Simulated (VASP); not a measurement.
# CaAlSiHO5 (P2_12_12_1) in VASP: electric field gradients with r2SCAN

Aim: the electric field gradients of CaAlSiHO5 with r2SCAN.

Everything below comes from runs of VASP 6.6.1. Logs are shortened: lines on timing, memory, paths and dates and some standing lists are left out, and cuts for length are marked.

**1. The cell of the first run**

It takes space group P2_12_12_1 (No. 19, orthorhombic). The conventional cell has a = 5.752 Å, b = 7.120 Å, c = 8.605 Å, α = 90.00°, β = 90.00°, γ = 90.00°. Within 4.1 Å of Ca (site symmetry 1) lie 17 O at 2.34 to 4.08 Å and 4 H at 2.79 to 3.58 Å and 5 Si at 3.06 to 3.71 Å and 4 Al at 3.30 to 3.42 Å and 2 Ca at 3.87 Å. Al (site symmetry 1) has 6 O at 1.85 to 2.09 Å and 2 H at 2.40 to 2.45 Å within 2.5 Å. Within 2.2 Å of Si (site symmetry 1) lie 4 O at 1.63 to 1.70 Å. Within 1.4 Å of H (site symmetry 1) lie 1 O at 1.03 Å. Within 1.4 Å of O (site symmetry 1) lie 1 H at 1.03 Å. Within 2.2 Å of O (site symmetry 1) lie 1 Si at 1.66 Å and 1 Al at 1.92 Å. O (site symmetry 1) has 1 Si at 1.70 Å and 2 Al at 1.96 to 2.09 Å within 2.3 Å. Within 2.0 Å of O (site symmetry 1) lie 1 H at 1.51 Å and 1 Si at 1.63 Å.

**2. Electric field gradients, r2SCAN**

File POSCAR:

```
CaAlSiHO5
1.0
    5.7515190000      0.0000000000      0.0000000000
    0.0000000000      7.1199770000      0.0000000000
    0.0000000000      0.0000000000      8.6050310000
Ca Al Si H O
4 4 4 4 20
Direct
    0.4697050000      0.6363060000      0.1643610000
    0.9697050000      0.8636940000      0.8356390000
    0.5302950000      0.1363060000      0.3356390000
    0.0302950000      0.3636940000      0.6643610000
    0.2428270000      0.2376620000      0.0053340000
    0.7428270000      0.2623380000      0.9946660000
    0.2571730000      0.7623380000      0.5053340000
    0.7571730000      0.7376620000      0.4946660000
    0.9875800000      0.3791370000      0.3101860000
    0.0124200000      0.8791370000      0.1898140000
    0.4875800000      0.1208630000      0.6898140000
    0.5124200000      0.6208630000      0.8101860000
    0.4799360000      0.4771620000      0.4930740000
    0.9799360000      0.0228380000      0.5069260000
    0.5200640000      0.9771620000      0.0069260000
    0.0200640000      0.5228380000      0.9930740000
    0.4944050000      0.6044430000      0.4357950000
    0.9944050000      0.8955570000      0.5642050000
    0.5055950000      0.1044430000      0.0642050000
    0.0055950000      0.3955570000      0.9357950000
    0.7583210000      0.3864310000      0.1929100000
    0.2583210000      0.1135690000      0.8070900000
    0.2416790000      0.8864310000      0.3070900000
    0.7416790000      0.6135690000      0.6929100000
    0.4913000000      0.4299930000      0.9288010000
    0.9913000000      0.0700070000      0.0711990000
    0.5087000000      0.9299930000      0.5711990000
    0.0087000000      0.5700070000      0.4288010000
    0.5721920000      0.7888530000      0.9329440000
    0.0721920000      0.7111470000      0.0670560000
    0.4278080000      0.2888530000      0.5670560000
    0.9278080000      0.2111470000      0.4329440000
    0.2677770000      0.6486220000      0.7107030000
    0.7677770000      0.8513780000      0.2892970000
    0.7322230000      0.1486220000      0.7892970000
    0.2322230000      0.3513780000      0.2107030000
```

File INCAR.step1:

```
PREC = Accurate
ENCUT = 520
ISMEAR = -1
SIGMA = 0.02
LREAL = Auto
LASPH = True
NELM = 100
NBANDS = 120
GGA = PE
ALGO = Normal
EDIFF = 1E-4
LWAVE = True
LCHARG = False
```

File INCAR.step2:

```
PREC = Accurate
ENCUT = 520
EDIFF = 1E-8
ISMEAR = -1
SIGMA = 0.02
LREAL = Auto
LASPH = True
NELM = 100
ALGO = Normal
ISIF = 2
LWAVE = False
LCHARG = False
METAGGA = R2SCAN
LMIXTAU = True
LEFG = True
NBANDS = 120
ISTART = 1
```

File KPOINTS:

```
Automatic mesh
0
Gamma
  4 3 3
```

Potentials or basis: VASP PAW PBE potentials, release 64 (Ca_sv, Al, Si, H, O).

Run with:

```
> cat potpaw_PBE.64/Ca_sv/POTCAR potpaw_PBE.64/Al/POTCAR potpaw_PBE.64/Si/POTCAR potpaw_PBE.64/H/POTCAR potpaw_PBE.64/O/POTCAR > POTCAR
> cp INCAR.step1 INCAR
> mpirun -np 1 vasp_std > vasp.out
> cp INCAR.step2 INCAR
> mpirun -np 1 vasp_std > vasp.out
```

OUTCAR:

```text
PREC = Accurate
   ENCUT = 520
   EDIFF = 1E-8
   ISMEAR = -1
   LREAL = Auto
   LASPH = True
   NELM = 100
   ISIF = 2
   METAGGA = R2SCAN
   ISTART = 1

 ion  position               nearest neighbor table
   1  0.470  0.636  0.164-  29 2.34  17 2.35  21 2.45  36 2.48  30 2.49  25 2.51  23 2.53  34 2.54
                            12 3.06  10 3.16
   2  0.970  0.864  0.836-  30 2.34  18 2.35  22 2.45  35 2.48  29 2.49  26 2.51  24 2.53  33 2.54
                            10 3.06  12 3.16
   3  0.530  0.136  0.336-  31 2.34  19 2.35  23 2.45  34 2.48  32 2.49  27 2.51  21 2.53  36 2.54
                            11 3.06   9 3.16
   4  0.030  0.364  0.664-  32 2.34  20 2.35  24 2.45  33 2.48  31 2.49  28 2.51  22 2.53  35 2.54
                             9 3.06  11 3.16
   5  0.243  0.238  0.005-  19 1.85  20 1.87  22 1.92  36 1.94  26 1.96  25 2.09   6 2.88   6 2.88
                            11 3.17   9 3.17
   6  0.743  0.262  0.995-  20 1.85  19 1.87  21 1.92  35 1.94  25 1.96  26 2.09   5 2.88   5 2.88
                             9 3.17  11 3.17
   7  0.257  0.762  0.505-  18 1.85  17 1.87  23 1.92  33 1.94  27 1.96  28 2.09   8 2.88   8 2.88
                            10 3.17  12 3.17
   8  0.757  0.738  0.495-  17 1.85  18 1.87  24 1.92  34 1.94  28 1.96  27 2.09   7 2.88   7 2.88
                            12 3.17  10 3.17
   9  0.988  0.379  0.310-  32 1.63  36 1.66  21 1.66  28 1.70   4 3.06   3 3.16   6 3.17   5 3.17
[... 17 lines left out ...]
  23  0.242  0.886  0.307-  10 1.66   7 1.92   3 2.45   1 2.53
  24  0.742  0.614  0.693-  12 1.66   8 1.92   4 2.45   2 2.53
  25  0.491  0.430  0.929-  12 1.70   6 1.96   5 2.09   1 2.51
  26  0.991  0.070  0.071-  10 1.70   5 1.96   6 2.09   2 2.51
  27  0.509  0.930  0.571-  11 1.70   7 1.96   8 2.09   3 2.51
  28  0.009  0.570  0.429-   9 1.70   8 1.96   7 2.09   4 2.51
  29  0.572  0.789  0.933-  12 1.63   1 2.34   2 2.49
  30  0.072  0.711  0.067-  10 1.63   2 2.34   1 2.49
  31  0.428  0.289  0.567-  11 1.63   3 2.34   4 2.49
  32  0.928  0.211  0.433-   9 1.63   4 2.34   3 2.49
  33  0.268  0.649  0.711-  12 1.66   7 1.94   4 2.48   2 2.54
  34  0.768  0.851  0.289-  10 1.66   8 1.94   3 2.48   1 2.54
  35  0.732  0.149  0.789-  11 1.66   6 1.94   2 2.48   4 2.54
  36  0.232  0.351  0.211-   9 1.66   5 1.94   1 2.48   3 2.54

  LATTYP: Found a simple orthorhombic cell.
 ALAT       =     5.7515190000
 B/A-ratio  =     1.2379298408
 C/A-ratio  =     1.4961318914

  Lattice vectors:

 A1 = (   5.7515190000,   0.0000000000,   0.0000000000)
 A2 = (   0.0000000000,   7.1199770000,   0.0000000000)
 A3 = (   0.0000000000,   0.0000000000,   8.6050310000)

Analysis of symmetry for initial positions (statically):
=====================================================================
 Subroutine PRICEL returns:
 Original cell was already a primitive cell.

 Routine SETGRP: Setting up the symmetry group for a
 simple orthorhombic supercell.

 Subroutine GETGRP returns: Found  4 space group operations
 (whereof  1 operations were pure point group operations)
 out of a pool of  8 trial point group operations.

The static configuration has the point symmetry C_1 .
 The point group associated with its full space group is D_2 .

Analysis of symmetry for dynamics (positions and initial velocities):
=====================================================================
 Subroutine PRICEL returns:
 Original cell was already a primitive cell.

 Routine SETGRP: Setting up the symmetry group for a
 simple orthorhombic supercell.

 Subroutine GETGRP returns: Found  4 space group operations
 (whereof  1 operations were pure point group operations)
 out of a pool of  8 trial point group operations.

The dynamic configuration has the point symmetry C_1 .
 The point group associated with its full space group is D_2 .

 Subroutine INISYM returns: Found  4 space group operations
 (whereof  1 operations are pure point group operations),
 and found     1 'primitive' translations

----------------------------------------------------------------------------------------

                                     Primitive cell

  volume of cell :     352.3819

[... 153 lines left out ...]
   PSTRESS=    0.0 pullay stress
   NELECT =     192.0000    total number of electrons
   NUPDOWN=      -1.0000    fix difference up-down
   EMIN   =  10.00;   EMAX   =-10.00  energy-range for DOS
   EFERMI =   0.00;   METHOD = LEGACY
   ISMEAR =    -1;   SIGMA  =   0.02  broadening in eV -4-tet -1-fermi 0-gaus
   EFERMI_NEDOS =   21; number of points for ismear=-14 and -15
   IALGO  =     38    algorithm
   IMIX   =      4    mixing-type and parameters
     AMIX     =   0.40;   BMIX     =  1.00
     AMIX_MAG =   1.60;   BMIX_MAG =  1.00
  volume/ion in A,a.u.               =       9.79        66.06
  Fermi-wavevector in a.u.,A,eV,Ry     =   1.337121  2.526792 24.325755  1.787893
  Thomas-Fermi vector in A             =   2.465694
   LORBIT       =      0    0 simple, 1 ext, 2 COOP (PROOUT), +10 PAW based schemes
   METAGGA = R2SCAN    functional components
   LHFCALC =     F    Hartree Fock is set to
   AEXX    =    0.0000 exact exchange contribution
   IVDW    =     0    specifies the selected vdW correction
   LEPSILON=     F    determine dielectric tensor
   LRPA    =     F    only Hartree local field effects (RPA)
 non-spin polarized calculation
  energy-cutoff  :      520.00
  volume of cell :      352.38
 maximum number of plane-waves:      9509
 NGX is ok and might be reduce to    48
   NGX = 21   NGY = 27   NGZ = 31

 number of electron     191.9999984 magnetization

 Free energy of the ion-electron system (eV)
  ---------------------------------------------------
  ext. energy  EPLUGINS =         0.00000000
  ---------------------------------------------------
  free energy    TOTEN  =      -329.78630483 eV

  energy without entropy =     -329.78630483  energy(sigma->0) =     -329.78630483

 E-fermi :   3.6296     XC(G=0): -11.3145

 val. band max:        3.1328194925   @ k =   0.2500   0.0000   0.0000
 cond. band min:       9.1444846104   @ k =   0.0000   0.0000   0.0000
 fundamental gap:      6.0116651179
 Fermi energy:         3.6296281299

 k-point     1 :       0.0000    0.0000    0.0000
  band No.  band energies     occupation
      1     -35.6182      2.00000
      2     -35.6155      2.00000
      3     -35.6102      2.00000
      4     -35.6079      2.00000
      5     -17.1036      2.00000
      6     -17.0832      2.00000
[... 1321 lines left out ...]
    107      11.7319      0.00000
    108      11.7319      0.00000
 [bands above 108 left out]

------------------------ aborting loop because EDIFF is reached ----------------------------------------

  FORCE on cell =-STRESS in cart. coord.  units (eV):
  Direction    XX          YY          ZZ          XY          YZ          ZX
  --------------------------------------------------------------------------------------
  -------------------------------------------------------------------------------------
  Total      -12.5326360    -12.1224014    -11.9825747      0.0000000      0.0000000      0.0000000
  in kB      -56.9822270    -55.1170105    -54.4812595      0.0000000      0.0000000      0.0000000
  external PRESSURE =     -55.5268323 kB  Pullay stress =       0.0000000 kB

 VOLUME and BASIS-vectors are now :
 -----------------------------------------------------------------------------
  energy-cutoff  :      520.00
  volume of cell :      352.38
      direct lattice vectors                 reciprocal lattice vectors
     5.751519000  0.000000000  0.000000000     0.173867112  0.000000000  0.000000000
     0.000000000  7.119977000  0.000000000     0.000000000  0.140449892  0.000000000
     0.000000000  0.000000000  8.605031000     0.000000000  0.000000000  0.116211086

 POSITION                                       TOTAL-FORCE (eV/Angst)
 -----------------------------------------------------------------------------------
      2.70152      4.53048      1.41433         0.006408     -0.004052      0.029028
      5.57728      6.14948      7.19070         0.006408      0.004052     -0.029028
      3.05000      0.97050      2.88818        -0.006408     -0.004052     -0.029028
      0.17424      2.58949      5.71685        -0.006408      0.004052      0.029028
      1.39662      1.69215      0.04590        -0.018382     -0.008292     -0.007073
      4.27238      1.86784      8.55913        -0.018382      0.008292      0.007073
[... 28 lines left out ...]
      4.21139      1.05819      6.79193        -0.345320      0.028374     -0.026035
      1.33563      2.50180      1.81311        -0.345320     -0.028374      0.026035
 -----------------------------------------------------------------------------------
    total drift:                               -0.000000     -0.000000      0.000000

  FREE ENERGIE OF THE ION-ELECTRON SYSTEM (eV)
  ---------------------------------------------------
  free  energy   TOTEN  =      -329.7863048275 eV

  energy  without entropy=     -329.7863048275  energy(sigma->0) =     -329.78630483

 Electric field gradients (V/A^2)
---------------------------------------------------------------------
 ion       V_xx      V_yy      V_zz      V_xy      V_xz      V_yz
---------------------------------------------------------------------
   1      15.700     8.358   -24.059     2.166    -1.924    11.948
   2      15.700     8.358   -24.059    -2.166     1.924    11.948
   3      15.700     8.358   -24.059    -2.166    -1.924   -11.948
   4      15.700     8.358   -24.059     2.166     1.924   -11.948
   5      -7.439     7.020     0.419    24.850    -7.535    -1.969
   6      -7.439     7.020     0.419   -24.850     7.535    -1.969
[... 28 lines left out ...]
  35      17.698   -34.737    17.038    12.645    43.516    18.812
  36      17.698   -34.737    17.038   -12.645   -43.516    18.812
---------------------------------------------------------------------

 Electric field gradients after diagonalization (V/A^2)
 (convention: |V_zz| > |V_xx| > |V_yy|)
----------------------------------------------------------------------
 ion       V_xx      V_yy      V_zz     asymmetry (V_yy - V_xx)/ V_zz
----------------------------------------------------------------------
   1      16.362    11.767   -28.130       0.163
   2      16.362    11.767   -28.130       0.163
   3      16.362    11.767   -28.130       0.163
   4      16.362    11.767   -28.130       0.163
   5     -26.969    -0.119    27.088       0.991
   6     -26.969    -0.119    27.088       0.991
[... 28 lines left out ...]
  35     -40.926   -24.884    65.810       0.244
  36     -40.926   -24.884    65.810       0.244
----------------------------------------------------------------------

           NMR quadrupolar parameters

 Cq : quadrupolar parameter    Cq=e*Q*V_zz/h
 eta: asymmetry parameters     (V_yy - V_xx)/ V_zz
 Q  : nuclear electric quadrupole moment in mb (millibarn)
----------------------------------------------------------------------
 ion       Cq(MHz)       eta       Q (mb)
----------------------------------------------------------------------
   1      -0.068       0.163       1.000
   2      -0.068       0.163       1.000
   3      -0.068       0.163       1.000
   4      -0.068       0.163       1.000
   5       0.065       0.991       1.000
   6       0.065       0.991       1.000
[... 28 lines left out ...]
  35       0.159       0.244       1.000
  36       0.159       0.244       1.000
----------------------------------------------------------------------
```

Run time: 27 min. Hardware: 1 thread of Intel Xeon 6975P-C (Granite Rapids), shared host; peak memory 0.65 GiB.

Results:

```yaml
Free_energy: -329.7863 eV
Pressure: -5.6 GPa
Largest_force: 0.397 eV/Å
Band_gap_on_the_k_mesh: 6.01 eV (least direct gap 6.04 eV)
Largest_electric_field_gradient_by_atom: Ca -28.1; Al +27.1; Si +21.0; H +18.0; O +77.7, +63.1, +66.4, +55.0, +65.8 (each value once) V/Å²
```

Forces on the atoms (eV/Å):
```
Ca   0.006 -0.004  0.029
Ca   0.006  0.004 -0.029
Ca  -0.006 -0.004 -0.029
Ca  -0.006  0.004  0.029
Al  -0.018 -0.008 -0.007
Al  -0.018  0.008  0.007
Al   0.018  0.008 -0.007
Al   0.018 -0.008  0.007
Si  -0.034 -0.051  0.062
Si   0.034 -0.051 -0.062
Si  -0.034  0.051 -0.062
Si   0.034  0.051  0.062
H    0.022  0.269 -0.156
H    0.022 -0.269  0.156
H   -0.022  0.269  0.156
H   -0.022 -0.269 -0.156
O    0.007 -0.048  0.287
O    0.007  0.048 -0.287
O   -0.007 -0.048 -0.287
O   -0.007  0.048  0.287
O    0.307 -0.116  0.080
O    0.307  0.116 -0.080
O   -0.307 -0.116 -0.080
O   -0.307  0.116  0.080
O    0.047  0.074 -0.104
O    0.047 -0.074  0.104
O   -0.047  0.074  0.104
O   -0.047 -0.074 -0.104
O   -0.081 -0.264 -0.285
O   -0.081  0.264  0.285
O    0.081 -0.264  0.285
O    0.081  0.264 -0.285
O    0.345  0.028  0.026
O    0.345 -0.028 -0.026
O   -0.345  0.028 -0.026
O   -0.345 -0.028  0.026
```

Electric field gradients, principal values (V/Å²):
```tsv
atom	least	middle	greatest (by size)
1 Ca	11.767	16.362	-28.130
2 Ca	11.767	16.362	-28.130
3 Ca	11.767	16.362	-28.130
4 Ca	11.767	16.362	-28.130
5 Al	-0.119	-26.969	27.088
6 Al	-0.119	-26.969	27.088
7 Al	-0.119	-26.969	27.088
8 Al	-0.119	-26.969	27.088
9 Si	-0.223	-20.765	20.988
10 Si	-0.223	-20.765	20.988
11 Si	-0.223	-20.765	20.988
12 Si	-0.223	-20.765	20.988
13 H	-8.520	-9.433	17.953
14 H	-8.520	-9.433	17.953
15 H	-8.520	-9.433	17.953
16 H	-8.520	-9.433	17.953
17 O	-12.831	-64.845	77.676
18 O	-12.831	-64.845	77.676
19 O	-12.831	-64.845	77.676
20 O	-12.831	-64.845	77.676
21 O	-17.836	-45.215	63.051
22 O	-17.836	-45.215	63.051
23 O	-17.836	-45.215	63.051
24 O	-17.836	-45.215	63.051
25 O	-6.373	-59.989	66.362
26 O	-6.373	-59.989	66.362
27 O	-6.373	-59.989	66.362
28 O	-6.373	-59.989	66.362
29 O	-21.132	-33.869	55.001
30 O	-21.132	-33.869	55.001
31 O	-21.132	-33.869	55.001
32 O	-21.132	-33.869	55.001
33 O	-24.884	-40.926	65.810
34 O	-24.884	-40.926	65.810
35 O	-24.884	-40.926	65.810
36 O	-24.884	-40.926	65.810
```

Caveat: the cell stands under tension; without QUAD_EFG the Cq values of the log hold for a quadrupole moment of 1 mb, not for the nuclei; the PAW data sets were made with another functional, which shifts forces and pressure a little. A k mesh can miss the band edges.
